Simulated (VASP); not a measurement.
# SrB6 (Pm-3m) in VASP: further runs, part 2 of 3

VASP 6.6.1. Earlier steps stand in the parts before.

## (3) Relaxation of cell and atoms, PBEsol

This run uses another cell than the first one, of 10.51 Å³/atom.

Input file INCAR:

```
SYSTEM = SrB6
PREC = Accurate ; ENCUT = 600
EDIFF = 1E-6 ; ISMEAR = 0
SIGMA = 0.1 ; LREAL = .FALSE.
LASPH = .TRUE. ; NELM = 60
ALGO = Normal ; ISIF = 3
LWAVE = .FALSE. ; LCHARG = .FALSE.
GGA = PS ; IBRION = 2
NSW = 100 ; EDIFFG = -0.05
```

Input file KPOINTS:

```
regular mesh
0
G
  6 6 6
  0 0 0
```

Input file POSCAR:

```
SrB6
1.0
    4.1900000000      0.0000000000      0.0000000000
    0.0000000000      4.1900000000      0.0000000000
    0.0000000000      0.0000000000      4.1900000000
Sr B
1 6
Direct
    0.0000000000      0.0000000000      0.0000000000
    0.5000000000      0.5000000000      0.2070000000
    0.5000000000      0.5000000000      0.7930000000
    0.2070000000      0.5000000000      0.5000000000
    0.7930000000      0.5000000000      0.5000000000
    0.5000000000      0.2070000000      0.5000000000
    0.5000000000      0.7930000000      0.5000000000
```

Potentials or basis: VASP PAW PBE potentials, release 64 (Sr_sv, B).

Run with:

```sh
$ cat potpaw_PBE.64/Sr_sv/POTCAR potpaw_PBE.64/B/POTCAR > POTCAR
$ mpirun -np 1 vasp_std > vasp.out
```

OUTCAR:

```text
SYSTEM = SrB6
   PREC = Accurate
   ENCUT = 600
   EDIFF = 1E-6
   ISMEAR = 0
   LREAL = .FALSE.
   LASPH = .TRUE.
   NELM = 60
   ISIF = 3
   GGA = PS
   IBRION = 2
   NSW = 100
   EDIFFG = -0.05

 ion  position               nearest neighbor table
   1  0.000  0.000  0.000-   2 3.09   3 3.09   4 3.09   5 3.09   6 3.09   7 3.09   4 3.09   5 3.09
                             6 3.09   7 3.09   2 3.09   3 3.09   4 3.09   5 3.09   4 3.09   5 3.09
   2  0.500  0.500  0.207-   3 1.73   4 1.74   5 1.74   6 1.74   7 1.74   1 3.09   1 3.09   1 3.09
                             1 3.09
   3  0.500  0.500  0.793-   2 1.73   4 1.74   5 1.74   6 1.74   7 1.74   1 3.09   1 3.09   1 3.09
                             1 3.09
   4  0.207  0.500  0.500-   5 1.73   3 1.74   2 1.74   6 1.74   7 1.74   1 3.09   1 3.09   1 3.09
                             1 3.09
   5  0.793  0.500  0.500-   4 1.73   3 1.74   2 1.74   6 1.74   7 1.74   1 3.09   1 3.09   1 3.09
                             1 3.09
   6  0.500  0.207  0.500-   7 1.73   3 1.74   4 1.74   5 1.74   2 1.74   1 3.09   1 3.09   1 3.09
                             1 3.09
   7  0.500  0.793  0.500-   6 1.73   3 1.74   4 1.74   5 1.74   2 1.74   1 3.09   1 3.09   1 3.09
                             1 3.09

  LATTYP: Found a simple cubic cell.
 ALAT       =     4.1900000000

  Lattice vectors:

 A1 = (   4.1900000000,   0.0000000000,   0.0000000000)
 A2 = (   0.0000000000,   4.1900000000,   0.0000000000)
 A3 = (   0.0000000000,   0.0000000000,   4.1900000000)
[... 173 lines left out ...]

 number of electron      28.0000000 magnetization

 Free energy of the ion-electron system (eV)
  ---------------------------------------------------
  ext. energy  EPLUGINS =         0.00000000
  ---------------------------------------------------
  free energy    TOTEN  =       -47.13168519 eV

  energy without entropy =      -47.13004739  energy(sigma->0) =      -47.13086629

------------------------ aborting loop because EDIFF is reached ----------------------------------------

  FORCE on cell =-STRESS in cart. coord.  units (eV):
  Direction    XX          YY          ZZ          XY          YZ          ZX
  --------------------------------------------------------------------------------------
  -------------------------------------------------------------------------------------
  Total       -0.0558822     -0.0558822     -0.0558822     -0.0000000      0.0000000     -0.0000000
  in kB       -1.2171447     -1.2171447     -1.2171447     -0.0000000      0.0000000     -0.0000000
  external PRESSURE =      -1.2171447 kB  Pullay stress =       0.0000000 kB
[... 151 lines left out ...]
--------------------------------------- Ionic step        5  -------------------------------------------

 number of electron      27.9999999 magnetization

 Free energy of the ion-electron system (eV)
  ---------------------------------------------------
  ext. energy  EPLUGINS =         0.00000000
  ---------------------------------------------------
  free energy    TOTEN  =       -47.18744109 eV

  energy without entropy =      -47.18580185  energy(sigma->0) =      -47.18662147

 E-fermi :   4.4510     XC(G=0): -10.8677

 val. band max:        4.3791730899   @ k =   0.3333   0.0000   0.0000
 cond. band min:       4.4859202278   @ k =   0.5000   0.0000   0.0000
 fundamental gap:      0.1067471379
 Fermi energy:         4.4509860350

 k-point     1 :       0.0000    0.0000    0.0000
  band No.  band energies     occupation
      1     -30.0993      2.00000
      2     -12.1710      2.00000
      3     -12.1710      2.00000
      4     -12.1710      2.00000
      5      -9.8095      2.00000
      6      -2.2237      2.00000
[... 443 lines left out ...]
  FREE ENERGIE OF THE ION-ELECTRON SYSTEM (eV)
  ---------------------------------------------------
  free  energy   TOTEN  =       -47.1874410855 eV

  energy  without entropy=      -47.1858018489  energy(sigma->0) =      -47.18662147

 reached required accuracy - stopping structural energy minimisation
```

OSZICAR:

```text
N       E                     dE             d eps       ncg     rms          rms(c)
DAV:   1     0.113315983119E+03    0.11332E+03   -0.15210E+04   720   0.163E+03
DAV:   2    -0.463089597538E+02   -0.15962E+03   -0.15536E+03  1018   0.284E+02
DAV:   3    -0.518398333933E+02   -0.55309E+01   -0.55190E+01  1102   0.510E+01
DAV:   4    -0.519432646270E+02   -0.10343E+00   -0.10332E+00  1024   0.535E+00
[... 41 lines left out ...]
DAV:   4    -0.471873625173E+02   -0.28175E-03   -0.77388E-04   934   0.136E-01    0.167E-01
DAV:   5    -0.471874372784E+02   -0.74761E-04   -0.89067E-04  1196   0.133E-01    0.265E-02
DAV:   6    -0.471874353056E+02    0.19727E-05   -0.10291E-05   850   0.231E-02    0.204E-02
DAV:   7    -0.471874411482E+02   -0.58426E-05   -0.25397E-06   788   0.142E-02    0.357E-03
DAV:   8    -0.471874410855E+02    0.62754E-07   -0.19895E-07   446   0.335E-03
   5 F= -.47187441E+02 E0= -.47186621E+02  d E =-.330015E-02
```

CONTCAR:

```text
SrB6
   1.00000000000000
     4.1715091480631035    0.0000000000000000   -0.0000000000000000
     0.0000000000000000    4.1715091480631035    0.0000000000000000
     0.0000000000000000    0.0000000000000000    4.1715091480631035
  Sr              B
     1     6
Direct
     0.0000000000000000    0.0000000000000000    0.0000000000000000
     0.5000000000000000    0.5000000000000000    0.2024612485086126
     0.5000000000000000    0.5000000000000000    0.7975387514913874
     0.2024612485086126    0.5000000000000000    0.5000000000000000
     0.7975387514913874    0.5000000000000000    0.5000000000000000
     0.5000000000000000    0.2024612485086126    0.5000000000000000
     0.5000000000000000    0.7975387514913874    0.5000000000000000

  0.00000000E+00  0.00000000E+00  0.00000000E+00
  0.00000000E+00  0.00000000E+00  0.00000000E+00
  0.00000000E+00  0.00000000E+00  0.00000000E+00
  0.00000000E+00  0.00000000E+00  0.00000000E+00
  0.00000000E+00  0.00000000E+00  0.00000000E+00
  0.00000000E+00  0.00000000E+00  0.00000000E+00
  0.00000000E+00  0.00000000E+00  0.00000000E+00
```

Wall time 2.8 min (1 thread of Intel Xeon 8259CL, shared host); peak memory 0.23 GiB.

Results:

| Quantity | Value |
| --- | --- |
| Free energy | -47.1874 eV |
| Relaxed volume | 10.37 Å³/atom |
| Relaxed cell | a = 4.172 Å, b = 4.172 Å, c = 4.172 Å, α = 90.00°, β = 90.00°, γ = 90.00° |
| Space group after relaxing (to 0.1 Å) | Pm-3m (No. 221) |
| Energy gained by relaxing | 8.0 meV/atom |
| Ionic steps | 5 |
| Pressure after relaxing | 0.4 GPa |
| Largest force after relaxing | 0.033 eV/Å |
| Band gap on the k mesh | 0.11 eV (least direct gap 0.26 eV) |

Forces in eV/Å, atoms in the order of the input:
```
Sr   0.000  0.000  0.000
B    0.000  0.000  0.033
B    0.000  0.000 -0.033
B    0.033  0.000  0.000
B   -0.033  0.000  0.000
B    0.000  0.033  0.000
B    0.000 -0.033  0.000
```

Step by step:
```csv
step,energy change (eV),largest force (eV/Å),pressure (GPa),volume (Å³)
1,0.0000,0.9883,-0.12,73.56
2,0.1060,1.7244,-2.79,73.48
3,-0.0525,0.0088,-1.52,73.53
4,-0.0525,0.0115,-1.54,73.53
5,-0.0558,0.0327,0.37,72.59
```

Final structure:
```
Sr B
1.0
     4.17151    0.00000    0.00000
     0.00000    4.17151    0.00000
     0.00000    0.00000    4.17151
Sr B
1 6
Cartesian
  0.0000 0.0000 0.0000
  2.0858 2.0858 0.8446
  2.0858 2.0858 3.3269
  0.8446 2.0858 2.0858
  3.3269 2.0858 2.0858
  2.0858 0.8446 2.0858
  2.0858 3.3269 2.0858
```

Caveat: the PAW data sets were made with another functional, which shifts forces and pressure a little; the relaxation stopped at a loose force limit of 0.05 eV/Å, so its end isn't a converged minimum. A k mesh can miss the band edges.

(Continued in part 3 of 3.)
